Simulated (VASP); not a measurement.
# LaBr3 (P6_3/m) in VASP: single point with PBEsol

Aim: the single point of LaBr3 with PBEsol.

All numbers are computed with VASP 6.6.1; they aren't measurements. Logs are shortened: lines on timing, memory, paths and dates and some standing lists are left out, and cuts for length are marked.

**1. The structure**

The structure is hexagonal, space group P6_3/m (No. 176). The conventional cell has a = 7.965 Å, b = 7.965 Å, c = 4.512 Å, α = 90.00°, β = 90.00°, γ = 120.00°. La (site symmetry -6) is surrounded by 9 Br at 3.09 to 3.16 Å. Br (site symmetry m) has 3 La at 3.09 to 3.16 Å as nearest neighbours.

**2. Single point, PBEsol**

Contents of run.py:

```python
from ase.calculators.vasp import Vasp
from ase.dft.bandgap import bandgap
from ase.io import read

atoms = read('LaBr3.cif', primitive_cell=True, subtrans_included=False)
calc = Vasp(
    directory='calc',
    xc='pbesol',
    pp='PBE',
    setups='minimal',
    prec='Accurate',
    encut=500,
    ediff=1e-06,
    ismear=0,
    sigma=0.1,
    lreal=False,
    lasph=True,
    nelm=60,
    algo='Normal',
    isif=2,
    lwave=False,
    lcharg=False,
    kpts=[4, 4, 6],
    gamma=True,
    nbands=42,
)
atoms.calc = calc

print('energy (eV):', atoms.get_potential_energy())
print('free energy (eV):', atoms.get_potential_energy(force_consistent=True))
print('forces (eV/A):')
print(atoms.get_forces())
print('stress (eV/A^3, Voigt):', atoms.get_stress())
print('Fermi level (eV):', calc.get_fermi_level())
gap, top, bottom = bandgap(calc)
print('band gap (eV):', gap, 'from (spin, k, band)', top, 'to', bottom)
```

Contents of LaBr3.cif:

```cif
data_LaBr3
_cell_length_a 7.96480000
_cell_length_b 7.96480000
_cell_length_c 4.51190000
_cell_angle_alpha 90.00000000
_cell_angle_beta 90.00000000
_cell_angle_gamma 120.00000000
_space_group_name_H-M_alt 'P6_3/m'
_space_group_name_Hall '-P 6c'
_space_group_IT_number 176
loop_
_space_group_symop_operation_xyz
'x,y,z'
'-x,-y,-z'
'x-y,x,z+1/2'
'-x+y,-x,-z+1/2'
'-y,x-y,z'
'y,-x+y,-z'
'-x,-y,z+1/2'
'x,y,-z+1/2'
'-x+y,-x,z'
'x-y,x,-z'
'y,-x+y,z+1/2'
'-y,x-y,-z+1/2'
loop_
_atom_site_label
_atom_site_type_symbol
_atom_site_symmetry_multiplicity
_atom_site_Wyckoff_symbol
_atom_site_fract_x
_atom_site_fract_y
_atom_site_fract_z
_atom_site_occupancy
La1 La 2 c 0.6666666667 0.3333333333 0.7500000000 1
Br1 Br 6 h 0.2987800000 0.9137200001 0.7500000000 1
```

Potentials or basis: VASP PAW PBE potentials, release 64 (La, Br).

The run is started by

```console
$ python run.py
```

The log of the run:

```text
energy (eV): -38.04840571
free energy (eV): -38.04840571
forces (eV/A):
[[ 0.          0.          0.        ]
 [-0.          0.          0.        ]
 [ 0.11930431 -0.01982112 -0.        ]
 [-0.11930431  0.01982112  0.        ]
 [ 0.07681775  0.09341     0.        ]
 [-0.07681775 -0.09341    -0.        ]
 [-0.04248656  0.11323112  0.        ]
 [ 0.04248656 -0.11323112 -0.        ]]
stress (eV/A^3, Voigt): [ 7.05318159e-03  7.05318159e-03  9.11967533e-03 -0.00000000e+00
 -0.00000000e+00  1.02360750e-09]
Fermi level (eV): 2.48183237
band gap (eV): 3.1761 from (spin, k, band) (0, np.int64(0), np.int64(31)) to (0, np.int64(0), np.int64(32))
```

OUTCAR:

```text
ENCUT = 500.000000
   EDIFF = 1.00e-06
   GGA = PS
   PREC = Accurate
   ISIF = 2
   ISMEAR = 0
   NELM = 60
   LASPH = .TRUE.
   LREAL = .FALSE.

 ion  position               nearest neighbor table
   1  0.667  0.333  0.750-   4 3.09   4 3.09   8 3.09   8 3.09   5 3.09   5 3.09   7 3.16   3 3.16
                             6 3.16
   2  0.333  0.667  0.250-   3 3.09   3 3.09   7 3.09   7 3.09   6 3.09   6 3.09   8 3.16   4 3.16
                             5 3.16
   3  0.299  0.914  0.750-   2 3.09   2 3.09   1 3.16
   4  0.701  0.086  0.250-   1 3.09   1 3.09   2 3.16
   5  0.385  0.299  0.250-   1 3.09   1 3.09   2 3.16
   6  0.615  0.701  0.750-   2 3.09   2 3.09   1 3.16
   7  0.086  0.385  0.750-   2 3.09   2 3.09   1 3.16
   8  0.914  0.615  0.250-   1 3.09   1 3.09   2 3.16

  LATTYP: Found a hexagonal cell.
 ALAT       =     7.9648000000
 C/A-ratio  =     0.5664800121

  Lattice vectors:

 A1 = (   7.9648000000,   0.0000000000,   0.0000000000)
 A2 = (  -3.9824000000,   6.8977191361,   0.0000000000)
 A3 = (   0.0000000000,   0.0000000000,   4.5119000000)

Analysis of symmetry for initial positions (statically):
=====================================================================
 Subroutine PRICEL returns:
 Original cell was already a primitive cell.

 Routine SETGRP: Setting up the symmetry group for a
 hexagonal supercell.

 Subroutine GETGRP returns: Found 12 space group operations
 (whereof  6 operations were pure point group operations)
 out of a pool of 24 trial point group operations.

The static configuration has the point symmetry S_6 .
 The point group associated with its full space group is C_6h.

[... 148 lines left out ...]
 Gauss-broadening in eV      SIGMA  =   0.10
  energy-cutoff  :      500.00
  volume of cell :      247.88
 maximum number of plane-waves:      6329
 NGX is ok and might be reduce to    60
   NGX = 29   NGY = 29   NGZ = 17

 number of electron      63.9999993 magnetization

 Free energy of the ion-electron system (eV)
  ---------------------------------------------------
  ext. energy  EPLUGINS =         0.00000000
  ---------------------------------------------------
  free energy    TOTEN  =       -38.04840571 eV

  energy without entropy =      -38.04840571  energy(sigma->0) =      -38.04840571

 E-fermi :   2.4818     XC(G=0):  -8.8494

 val. band max:        2.0011226620   @ k =   0.0000   0.0000   0.0000
 cond. band min:       5.1772339562   @ k =   0.0000   0.0000   0.0000
 fundamental gap:      3.1761112942
 Fermi energy:         2.4818323658

 k-point     1 :       0.0000    0.0000    0.0000
  band No.  band energies     occupation
      1     -29.4616      2.00000
      2     -29.4551      2.00000
      3     -13.5252      2.00000
      4     -13.5252      2.00000
      5     -13.2841      2.00000
      6     -13.2841      2.00000
[... 709 lines left out ...]
     41       5.3906      0.00000
     42       5.4042      0.00000

------------------------ aborting loop because EDIFF is reached ----------------------------------------

  FORCE on cell =-STRESS in cart. coord.  units (eV):
  Direction    XX          YY          ZZ          XY          YZ          ZX
  --------------------------------------------------------------------------------------
  -------------------------------------------------------------------------------------
  Total       -1.7483353     -1.7483353     -2.2605756      0.0000003      0.0000000      0.0000000
  in kB      -11.3004426    -11.3004426    -14.6113306      0.0000016      0.0000000      0.0000000
  external PRESSURE =     -12.4040720 kB  Pullay stress =       0.0000000 kB

 VOLUME and BASIS-vectors are now :
 -----------------------------------------------------------------------------
  energy-cutoff  :      500.00
  volume of cell :      247.88
      direct lattice vectors                 reciprocal lattice vectors
     7.964800000  0.000000000  0.000000000     0.125552431  0.072487730  0.000000000
    -3.982400000  6.897719136  0.000000000     0.000000000  0.144975459  0.000000000
     0.000000000  0.000000000  4.511900000     0.000000000  0.000000000  0.221636118

 POSITION                                       TOTAL-FORCE (eV/Angst)
 -----------------------------------------------------------------------------------
      3.98240      2.29924      3.38392         0.000000      0.000000      0.000000
     -0.00000      4.59848      1.12797        -0.000000      0.000000      0.000000
     -1.25908      6.30258      3.38392         0.119304     -0.019821     -0.000000
      5.24148      0.59514      1.12797        -0.119304      0.019821      0.000000
      1.87706      2.06090      1.12797         0.076818      0.093410      0.000000
      2.10534      4.83682      3.38392        -0.076818     -0.093410     -0.000000
     -0.84626      2.65604      3.38392        -0.042487      0.113231      0.000000
      4.82866      4.24168      1.12797         0.042487     -0.113231     -0.000000
 -----------------------------------------------------------------------------------
    total drift:                                0.000000     -0.000000     -0.000000

  FREE ENERGIE OF THE ION-ELECTRON SYSTEM (eV)
  ---------------------------------------------------
  free  energy   TOTEN  =       -38.0484057106 eV

  energy  without entropy=      -38.0484057106  energy(sigma->0) =      -38.04840571
```

INCAR:

```text
ENCUT = 500.000000
SIGMA = 0.100000
EDIFF = 1.00e-06
ALGO = Normal
GGA = PS
PREC = Accurate
ISIF = 2
ISMEAR = 0
NBANDS = 42
NELM = 60
LASPH = .TRUE.
LCHARG = .FALSE.
LWAVE = .FALSE.
LREAL = .FALSE.
```

It took 2.9 min on 1 thread of Intel Xeon 6975P-C (Granite Rapids), shared host; peak memory 0.41 GiB.

What came out:

```yaml
Free_energy: -38.0484 eV
Pressure: -1.2 GPa
Largest_force: 0.121 eV/Å
Band_gap_on_the_k_mesh: 3.18 eV, direct
```

Forces in eV/Å, atoms in the order of the input:
```
La   0.000  0.000  0.000
La   0.000  0.000  0.000
Br   0.119 -0.020  0.000
Br  -0.119  0.020  0.000
Br   0.077  0.093  0.000
Br  -0.077 -0.093  0.000
Br  -0.042  0.113  0.000
Br   0.042 -0.113  0.000
```

Stress tensor (GPa, compression positive):
```
-1.13  0.00  0.00
 0.00 -1.13  0.00
 0.00  0.00 -1.46
```

Levels at points of the mesh, in eV from the valence-band top:
```tsv
k point	band 30	band 31	band 32	band 33	band 34	band 35
(0.00, 0.00, 0.00)	-0.09	0.00	0.00	3.18	3.27	3.27
(0.50, 0.00, 0.00)	-0.58	-0.32	-0.04	3.26	3.26	3.27
(0.00, 0.00, 0.50)	-0.57	-0.57	-0.57	3.19	3.19	3.36
(0.50, 0.00, 0.50)	-0.54	-0.29	-0.29	3.23	3.23	3.32
```

Caveat: the PAW data sets were made with another functional, which shifts forces and pressure a little; spin-orbit coupling is left out, which moves the levels of the heavy elements. A k mesh can miss the band edges.
